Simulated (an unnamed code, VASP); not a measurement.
**AlHO2 (delta-AlOOH) in two plane-wave programs**

One calculation is typed for both programs; each brings its own data sets and cutoff. How far apart do they land?

Main program and level: unnamed code; plane waves, with VASP 6.6.1 beside it; single point at LDA.

**1. The structure**

The structure is orthorhombic, space group Pmn2_1 (No. 31). Conventional cell: a = 2.832 Å, b = 4.224 Å, c = 4.712 Å, α = 90.00°, β = 90.00°, γ = 90.00°. Nearest to Al lie 6 O at 1.86 to 2.03 Å. Nearest to O lie 1 H at 1.05 Å and 3 Al at 1.96 to 2.03 Å. O has 1 H at 1.50 Å and 3 Al at 1.86 to 1.88 Å nearest. Nearest to H lie 1 O at 1.05 Å. Farther neighbours and most contacts between anions are not listed.

Coordinates:

```xyz
8
Lattice="2.8320 0.0000 0.0000 0.0000 4.2242 0.0000 0.0000 0.0000 4.7125" Properties=species:S:1:pos:R:3 pbc="T T T"
Al    1.4160    1.1612    2.3562
Al    0.0000    3.0629    0.0000
O     1.4160    4.2208    4.0197
O     0.0000    0.0034    1.6635
O     1.4160    2.1066    0.7351
O     0.0000    2.1176    3.0914
H     1.4160    0.8440    4.6342
H     0.0000    3.3802    2.2780
```

**2. VASP: single point, LDA**

With cell and atoms fixed, the geometry can't cause a difference; cores, projectors, grids and the points listed under the comparison can.

Lines of VASP's logs that name or quote its potential files are left out.

INCAR reads:

```
SYSTEM = AlHO2
PREC = Accurate
ENCUT = 520
EDIFF = 1E-07
NELM = 100
ISMEAR = 0
SIGMA = 0.01
LREAL = .FALSE.
ALGO = Normal
GGA = CA
NBANDS = 24
LORBIT = 11
LWAVE = .FALSE.
LCHARG = .FALSE.
KPAR = 4
```

POSCAR reads:

```
AlHO2
1.0
    2.8320300000      0.0000000000      0.0000000000
    0.0000000000      4.2241700000      0.0000000000
    0.0000000000      0.0000000000      4.7124700000
Al O H
2 4 2
Direct
    0.5000000000      0.2749000000      0.5000000000
    0.0000000000      0.7251000000      0.0000000000
    0.5000000000      0.9992000000      0.8530000000
    0.0000000000      0.0008000000      0.3530000000
    0.5000000000      0.4987000000      0.1560000000
    0.0000000000      0.5013000000      0.6560000000
    0.5000000000      0.1998000000      0.9834000000
    0.0000000000      0.8002000000      0.4834000000
```

KPOINTS reads:

```
Automatic mesh
0
Gamma
7 5 4
0 0 0
```

The projector-augmented-wave data sets are Al, O and H (PBE family, release 64).

On the command line:

```bash
mpirun -np 4 vasp_std
```

Numbers of over 12 decimals in the logs are rounded to 6 here.

Output:

```text
[banner, memory and clock lines left out]
running    4 mpi-ranks, on    1 nodes
 distrk:  each k-point on    1 cores,    4 groups
 distr:  one band on    1 cores,    1 groups

 POSCAR found type information on POSCAR AlO H
 POSCAR found :  3 types and       8 ions
|                                                                             |
|               ----> ADVICE to this user running VASP <----                  |
|                                                                             |
|     You enforced a specific xc type in the INCAR file but a different       |
|     [... a line on the potential file left out ...]
|     I HOPE YOU KNOW WHAT YOU ARE DOING!                                     |
|                                                                             |

 LDA part: xc-table for (Slater(with rela. corr.)+CA(PZ))
 , standard interpolation
 POSCAR, INCAR and KPOINTS ok, starting setup
 FFT: planning ... GRIDC
 FFT: planning ... GRID_SOFT
 FFT: planning ... GRID
 WAVECAR not read
 entering main loop
       N       E                     dE             d eps       ncg     rms          rms(c)
DAV:   1     0.130810444887E+03    0.13081E+03   -0.17074E+04  1728   0.127E+03
DAV:   2    -0.547903638615E+02   -0.18560E+03   -0.17941E+03  2240   0.273E+02
DAV:   3    -0.621174371175E+02   -0.73271E+01   -0.73067E+01  2296   0.550E+01
DAV:   4    -0.621668983530E+02   -0.49461E-01   -0.49457E-01  1904   0.526E+00
DAV:   5    -0.621674357018E+02   -0.53735E-03   -0.53732E-03  2296   0.545E-01    0.130E+01
DAV:   6    -0.575299553788E+02    0.46375E+01   -0.14539E+01  2192   0.253E+01    0.432E+00
DAV:   7    -0.574892972542E+02    0.40658E-01   -0.76439E-01  2008   0.495E+00    0.261E+00
DAV:   8    -0.574407436158E+02    0.48554E-01   -0.95453E-02  2224   0.253E+00    0.543E-01
DAV:   9    -0.574348386685E+02    0.59049E-02   -0.17127E-02  2224   0.108E+00    0.175E-01
DAV:  10    -0.574351140991E+02   -0.27543E-03   -0.21396E-03  1960   0.317E-01    0.124E-01
DAV:  11    -0.574350635313E+02    0.50568E-04   -0.43020E-04  2208   0.181E-01    0.265E-02
DAV:  12    -0.574350592120E+02    0.43193E-05   -0.40349E-05  2296   0.678E-02    0.803E-03
DAV:  13    -0.574350594763E+02   -0.26433E-06   -0.10708E-05  2024   0.226E-02    0.364E-03
DAV:  14    -0.574350592834E+02    0.19295E-06   -0.85977E-07  2176   0.912E-03    0.904E-04
DAV:  15    -0.574350592923E+02   -0.89383E-08   -0.17312E-07  1232   0.306E-03
   1 F= -.57435059E+02 E0= -.57435059E+02  d E =-.191368E-18
```

Parts of OUTCAR (step 2):

```text
ion  position               nearest neighbor table
   1  0.500  0.275  0.500-   6 1.86   6 1.86   5 1.88   4 1.96   4 1.96   3 2.03   2 3.34   2 3.34
                             2 3.34   2 3.34
   2  0.000  0.725  0.000-   5 1.86   5 1.86   6 1.88   3 1.96   3 1.96   4 2.03   1 3.34   1 3.34
                             1 3.34   1 3.34
   3  0.500  0.999  0.853-   7 1.05   2 1.96   2 1.96   1 2.03
   4  0.000  0.001  0.353-   8 1.05   1 1.96   1 1.96   2 2.03
   5  0.500  0.499  0.156-   2 1.86   2 1.86   1 1.88
   6  0.000  0.501  0.656-   1 1.86   1 1.86   2 1.88
   7  0.500  0.200  0.983-   3 1.05
   8  0.000  0.800  0.483-   4 1.05

  LATTYP: Found a simple orthorhombic cell.
 ALAT       =     2.8320300000
 B/A-ratio  =     1.4915696515
 C/A-ratio  =     1.6639901413

 Subroutine GETGRP returns: Found  4 space group operations
 (whereof  2 operations were pure point group operations)

The static configuration has the point symmetry C_1h.
 The point group associated with its full space group is C_2v.

 Found     36 irreducible k-points:

   k-points           NKPTS =     36   k-points in BZ     NKDIM =     36   number of bands    NBANDS=     24

   dimension x,y,z NGX =    24 NGY =   32 NGZ =   36
   dimension x,y,z NGXF=    48 NGYF=   64 NGZF=   72

   ENCUT  =  520.0 eV  38.22 Ry    6.18 a.u.   5.27  7.85  8.76*2*pi/ulx,y,z

   NELECT =      32.0000    total number of electrons

 k-points in reciprocal lattice and weights: Automatic mesh
   0.00000000  0.00000000  0.00000000       0.007
   0.14285714  0.00000000  0.00000000       0.014
   0.28571429  0.00000000  0.00000000       0.014
   0.42857143  0.00000000  0.00000000       0.014
   0.00000000  0.20000000  0.00000000       0.014
   0.14285714  0.20000000  0.00000000       0.029
   0.28571429  0.20000000  0.00000000       0.029
   0.42857143  0.20000000  0.00000000       0.029
   0.00000000  0.40000000  0.00000000       0.014
[...]
0.28571429  0.40000000  0.50000000       0.029
   0.42857143  0.40000000  0.50000000       0.029

 average (electrostatic) potential at core
       1 -72.1430       2 -72.1430       3 -68.8346       4 -68.8346       5 -67.9234
       6 -67.9234       7 -31.3306       8 -31.3306

 E-fermi :   4.8183

 k-point     1 :       0.0000    0.0000    0.0000
  band No.  band energies     occupation
    ...
     12       3.6076      2.00000
     13       3.7278      2.00000
     14       4.1846      2.00000
     15       4.5450      2.00000
     16       4.7608      2.00000
     17      10.7444      0.00000
     18      13.6980      0.00000
     19      13.8241      0.00000
     20      15.3013      0.00000
     21      16.0770      0.00000
    ...

 k-point     2 :       0.1429    0.0000    0.0000
  band No.  band energies     occupation
    ...
     12       3.0040      2.00000
     13       3.1895      2.00000
     14       3.5400      2.00000
     15       4.4516      2.00000
     16       4.6164      2.00000
     17      11.5847      0.00000
     18      14.5275      0.00000
     19      14.6924      0.00000
     20      15.8684      0.00000
     21      16.0012      0.00000
    ...

 k-point     3 :       0.2857    0.0000    0.0000
  band No.  band energies     occupation
    ...
     12       2.2562      2.00000
     13       2.3317      2.00000
     14       2.7957      2.00000
     15       4.1465      2.00000
     16       4.1611      2.00000
     17      13.2285      0.00000
     18      15.1207      0.00000
     19      16.2479      0.00000
     20      16.2808      0.00000
     21      17.1283      0.00000
    ...

  Total       -1.1543750     -1.7759408     -1.5539146      0.0000000      0.0000000      0.0000000
  in kB      -32.8072360    -50.4720831    -44.1621182      0.0000000      0.0000000      0.0000000
  external PRESSURE =     -42.4804791 kB  Pullay stress =       0.0000000 kB

  energy-cutoff  :      520.00
  volume of cell :       56.38
      direct lattice vectors                 reciprocal lattice vectors
     2.832030000  0.000000000  0.000000000     0.353103604  0.000000000  0.000000000
     0.000000000  4.224170000  0.000000000     0.000000000  0.236732897  0.000000000
     0.000000000  0.000000000  4.712470000     0.000000000  0.000000000  0.212202942

 POSITION                                       TOTAL-FORCE (eV/Angst)
 -----------------------------------------------------------------------------------
      1.41602      1.16122      2.35623         0.000000     -0.209275     -0.124032
      0.00000      3.06295      0.00000         0.000000      0.209275     -0.124032
      1.41602      4.22079      4.01974         0.000000     -0.031415     -0.035229
      0.00000      0.00338      1.66350         0.000000      0.031415     -0.035229
      1.41602      2.10659      0.73515         0.000000     -0.199967      0.001846
      0.00000      2.11758      3.09138         0.000000      0.199967      0.001846
      1.41602      0.84399      4.63424         0.000000      0.169877      0.157415
      0.00000      3.38018      2.27801         0.000000     -0.169877      0.157415
 -----------------------------------------------------------------------------------
    total drift:                                0.000000      0.000000      0.000251

  FREE ENERGIE OF THE ION-ELECTRON SYSTEM (eV)
  ---------------------------------------------------
  free  energy   TOTEN  =       -57.4350592923 eV

  energy  without entropy=      -57.4350592923  energy(sigma->0) =      -57.43505929

 total charge
# of ion       s       p       d       tot
------------------------------------------
    1        0.305   0.397   0.000   0.702
    2        0.305   0.397   0.000   0.702
    3        1.539   3.626   0.000   5.165
    4        1.539   3.626   0.000   5.165
    5        1.534   3.614   0.000   5.148
    6        1.534   3.614   0.000   5.148
    7        0.523   0.114   0.000   0.637
    8        0.523   0.114   0.000   0.637
--------------------------------------------------
tot          7.803  15.502   0.000  23.305

[... 3 further parts left out ...]
```

The run ends at a pressure of -4.25 GPa, with forces up to 0.24 eV/Å.

**3. The unnamed code: single point, LDA**

The unnamed code runs on its default PAW (the set named soft_2) files.

The same cell, functional (in two slightly different forms), mesh and smearing now go to the unnamed code, which takes its cutoff from its data sets.

input.yaml reads:

```yaml
crystal:
  lattice:
    - [2.83203, 0.0, 0.0]
    - [0.0, 4.22417, 0.0]
    - [0.0, 0.0, 4.71247]
  atoms:
    - { symbol: Al, position: [0.5, 0.2749, 0.5] }
    - { symbol: Al, position: [0.0, 0.7251, 0.0] }
    - { symbol: O, position: [0.5, 0.9992, 0.853] }
    - { symbol: O, position: [0.0, 0.0008, 0.353] }
    - { symbol: O, position: [0.5, 0.4987, 0.156] }
    - { symbol: O, position: [0.0, 0.5013, 0.656] }
    - { symbol: H, position: [0.5, 0.1998, 0.9834] }
    - { symbol: H, position: [0.0, 0.8002, 0.4834] }
hamiltonian:
  xc: lda
  pseudopotentials: { kind: paw }
kpoints:
  mp_grid: { grid: [7, 5, 4] }
scf:
  occupations: { method: gaussian, width: 0.01 }
  n_extra_bands: 6
output:
  forces: true
  stress: true
  eigenvalues: true
```

On the command line:

```bash
dft run input.yaml --threads 4 --pin off --max-ram 9216MiB --backend cpu --events-out ev --progress --plain --runs-dir out
```

Output:

```text
scf.n_extra_bands = 6 over 16 filled bands (N_el = 32.0): the run solves 22 bands
Engine: dft, aarch64-unknown-linux-gnu
Pseudopotentials: kind: paw
Pseudopotential: Al, paw, valence charge 3, recommended cutoff 420 eV (normal), Al.paw
Pseudopotential: O, paw, valence charge 6, recommended cutoff 420 eV (normal), O.paw
Pseudopotential: H, paw, valence charge 1, recommended cutoff 420 eV (normal), H.paw
Functional definition: SPW92
  exchange = slater_x
  correlation = pw_c
Crystal: 8 atoms, lattice volume = 56.375 Å³
Basis set: ecut = 420 eV, 1113 PW (Γ)
Bands: 22, of which v1, the nominal top of the filled ones, is band 16 counted from 1 (15 counted from 0)
Symmetry: 4 space group operations
Space group: Pmn21 (ITA 31), of the structure as read, at distance tolerance 3.8e-5 Å
k-points: 36 of 140 (time reversal used)
Non-local potential: Al, projectors of the file, l = 0: 2, l = 1: 2, l = 2: 1
Non-local potential: O, projectors of the file, l = 0: 2, l = 1: 2, l = 2: 1
Non-local potential: H, projectors of the file, l = 0: 2, l = 1: 1
PAW form: soft (Blöchl's): semilocal exchange-correlation on the pseudo side does not see the compensation charge
PAW frozen core: Al, regenerated for the run's functional, and the local potential with it (the file was generated under x = pbe(κ = 0.804, μ = 0.219515), c = pbe(β = 0.066725))
PAW frozen core: O, regenerated for the run's functional, and the local potential with it (the file was generated under x = pbe(κ = 0.804, μ = 0.219515), c = pbe(β = 0.066725))
PAW one-centre angular grid: Al, 110 points (default); XC on 64 Gauss nodes
PAW one-centre angular grid: O, 110 points (default); XC on 64 Gauss nodes
PAW one-centre angular grid: H, 110 points (default); XC on 64 Gauss nodes
Initial density: superposition of atomic densities (neutral atoms: chi_scale 0, normalization atom), corrected by the library's trained network
Initial wavefunctions: pseudopotential atomic-orbital guess
Functional: x = slater, c = lda
SCF iter   1: F=—  HF=-3287.408545 eV  |F-HF|=—  |Δ(HF+E_count)|=         —  Δρ=1.49e-2  dr2=1.07e-1  ethr=1.77e-3  ⟨swp⟩=6.3  Hψ=4222  notcnv=0
preconditioner: auto → none  [insulator: Δε(μ)=5.821 eV  Ē_g=17.382 eV  σ=0.010 eV  W_gap=1.00  n_scr=10 (ndim 8)  ℏωp=28.0 eV  f_vac=0.000  D(μ)=0.00/eV (n_scr^D=0)  ε∞_Penn≈3.6]
SCF iter   2: F=—  HF=-3287.378880 eV  |F-HF|=—  |Δ(HF+E_count)|=   2.97e-2  Δρ=6.88e-3  dr2=1.20e-2  ethr=3.35e-4  ⟨swp⟩=2.5  Hψ=1688  notcnv=0  defer=64
SCF iter   3: F=—  HF=-3287.374758 eV  |F-HF|=—  |Δ(HF+E_count)|=   4.12e-3  Δρ=1.96e-3  dr2=9.27e-4  ethr=3.74e-5  ⟨swp⟩=2.0  Hψ=1343  notcnv=0  defer=64
SCF iter   4: F=—  HF=-3287.374500 eV  |F-HF|=—  |Δ(HF+E_count)|=   2.58e-4  Δρ=8.29e-4  dr2=2.93e-4  ethr=2.90e-6  ⟨swp⟩=2.0  Hψ=1312  notcnv=0  defer=64
SCF iter   5: F=—  HF=-3287.374418 eV  |F-HF|=—  |Δ(HF+E_count)|=   8.17e-5  Δρ=1.22e-4  dr2=3.63e-6  ethr=9.16e-7  ⟨swp⟩=2.0  Hψ=1230  notcnv=0  defer=64
SCF iter   6: F=—  HF=-3287.374418 eV  |F-HF|=—  |Δ(HF+E_count)|=   4.55e-7  Δρ=2.16e-5  dr2=1.12e-7  ethr=1.13e-8  ⟨swp⟩=2.2  Hψ=1195  notcnv=0  defer=64
SCF iter   7: F=-3287.374418 eV  HF=-3287.374418 eV  |F-HF|=4.67e-10  |Δ(HF+E_count)|=   1.31e-8  Δρ=2.91e-6  dr2=1.76e-9  ethr=3.13e-10  ⟨swp⟩=8.9  Hψ=3298  notcnv=0
SCF 1 converged in 7 iterations: F = -3287.374418 eV  dr2 = 1.76e-9
  greatest PAW one-centre occupation: 0.856 electrons in one spin orbital (limit 2), on the O atom at site 3 (counted from 0), in its partial waves of l = 0
SCF converged after 7 iterations
Free energy (F): -3287.374418 eV
Harris-Foulkes:  -3287.374418 eV  (|F-HF|=4.67e-10)
Internal energy: -3287.374418 eV  (E = F + TS)
E sigma→0 (E₀):  -3287.374418 eV
Fermi energy:    9.434451 eV
--- Per-component energies (eV) ---
  E_band       = -9.914171
  E_kinetic    = 789.549295
  E_local      = -1359.680531  (includes V_loc(G=0)·N_el)
  E_nonlocal   = 222.211161
  E_hartree    = 479.630462
  E_xc         = -391.859313
  E_vxc        = -461.924665  (∫ρ·V_xc dr)
  E_paw        = -1478.624785  (= ΣΔE_a)
  E_vpaw       = -159.338144  (= ΣTr[D̂ρ^β])
  E_aug_tail   = 0.008197  (compensation charges beyond the density's cutoff)
  E_ewald      = -1549.108022
  E_core_change = 0.499119  (= ΣΔE_core)
  E_smearing   = -0.000000  (= −TS)
  E_closure    = 0.000000  (closes the sum)
  Σ components = -3287.374418   (vs F -3287.374418, Δ=0.00e0)
--- Forces (eV/Å), atoms counted from 1 ---
  atom   1  Al     0.00000000    -0.16252890    -0.11485713
  atom   2  Al     0.00000000     0.16252890    -0.11485713
  atom   3  O      0.00000000     0.01853168     0.03111831
  atom   4  O      0.00000000    -0.01853168     0.03111831
  atom   5  O      0.00000000    -0.15589309    -0.00356842
  atom   6  O      0.00000000     0.15589309    -0.00356842
  atom   7  H      0.00000000     0.06610305     0.08731366
  atom   8  H      0.00000000    -0.06610305     0.08731366
  max |Σ_I F_I| component: 1.28e-5 eV/Å
--- Stress (GPa, compression-positive) ---
       -4.483586       0.000000       0.000000
        0.000000      -6.245050       0.000000
        0.000000       0.000000      -5.378892
  P = ⅓ Tr σ = -5.3692 GPa (-53.692 kbar)
--- Band table (eV; the first three rows and the last of 36) ---
  k-point 0: bands = [... 12 lower, 5.4134, 5.8751, 6.2387, 6.4516, 12.4173, 15.3862, 15.5326, 16.9965, ... 2 higher]
  k-point 1: bands = [... 12 lower, 5.5053, 5.6675, 5.8682, 6.0466, 13.3383, 15.7092, 16.3698, 16.7731, ... 2 higher]
  k-point 2: bands = [... 12 lower, 5.5216, 5.5216, 5.7136, 5.7136, 15.0144, 15.0144, 17.2107, 17.2107, ... 2 higher]
  k-point 35: bands = [... 12 lower, 4.6944, 4.6944, 5.7304, 5.7304, 15.6665, 15.6665, 16.6833, 16.6833, ... 2 higher]
```

Elapsed: 2.1 s, on 4 threads of Arm Neoverse N1, shared host; peak memory 0.32 GiB.

The column dr2 measures how far the density is from self-consistency, as an energy; F and HF (Harris–Foulkes) agree once it is small.

The run ends at a pressure of -5.37 GPa, with forces up to 0.20 eV/Å.

**4. Comparison**

Known differences besides the PAW data sets themselves: the two LDA forms differ slightly; the cutoff is 420 eV in the unnamed code and 520 eV in VASP; the unnamed code makes its cores anew for this functional, VASP keeps those of its PBE data sets. Total energies have different zeros and are not compared.

The two programs side by side:

| quantity | unnamed code | VASP | difference |
| --- | --- | --- | --- |
| pressure (GPa) | -5.37 | -4.25 | -1.12 |
| gap on the k mesh (eV) | 5.966 | 5.984 | -0.018 |

Forces (eV/Å; atoms numbered as in POSCAR):

| atom | unnamed code x, y, z | VASP x, y, z |
| --- | --- | --- |
| Al1 | 0.000, -0.163, -0.115 | 0.000, -0.209, -0.124 |
| Al2 | 0.000, 0.163, -0.115 | 0.000, 0.209, -0.124 |
| O3 | 0.000, 0.019, 0.031 | 0.000, -0.031, -0.035 |
| O4 | 0.000, -0.019, 0.031 | 0.000, 0.031, -0.035 |
| O5 | 0.000, -0.156, -0.004 | 0.000, -0.200, 0.002 |
| O6 | 0.000, 0.156, -0.004 | 0.000, 0.200, 0.002 |
| H7 | 0.000, 0.066, 0.087 | 0.000, 0.170, 0.157 |
| H8 | 0.000, -0.066, 0.087 | 0.000, -0.170, 0.157 |

The forces differ by 47 meV/Å r.m.s., which is 41.6 % of the r.m.s. force of 0.11 eV/Å (both taken over all components). The unnamed code's pressure holds a Pulay correction of 1.29 GPa; VASP's holds none.

**5. Looking for the cause**

The difference is large enough to ask for its cause, so further runs change the set-up of one program at a time, as the table lists.

| run | r.m.s. force difference (meV/Å) |
| --- | --- |
| as above | 47 |
| cores kept as stored, as VASP does, whose cores stay as stored | 45 |
| unnamed code's larger PAW set (cutoff 1050 eV) | 40 |
| norm-conserving potentials (cutoff 1143 eV) | 72 |

Wall times of the further runs, in the table's order: the unnamed code 2.1 s, the unnamed code 9.7 s and the unnamed code 6.8 s, on 4 threads of Arm Neoverse N1, shared host.

**6. What came out**

```yaml
r_m_s_force_difference_single_point_lda: 47 meV/Å
difference_in_pressure_single_point_lda: -1.1 GPa
```

The r.m.s. force difference is 47 meV/Å (single point, LDA), beyond the 12 meV/Å picked in this series as the mark of a large difference. Also far apart in the single point, LDA pair: the difference in pressure, -1.1 GPa. For single point, LDA: no further run halves the r.m.s. force difference; only the unnamed code's side was varied. How closely two codes agree says nothing of how well the functional describes the real material.

[Lines on the potential files, build, host, timing and source positions are cut from VASP's logs without a mark.]

[Logs are printed without paths, hosts, clocks, repeated set-up lines and the standing remarks that a program may print on its own settings, such as how far it seeks lower states.]

[Hosts, paths, dates, database ids (printed as entryN), source tags and the programs' standing remarks are cut or masked in the printed files.]
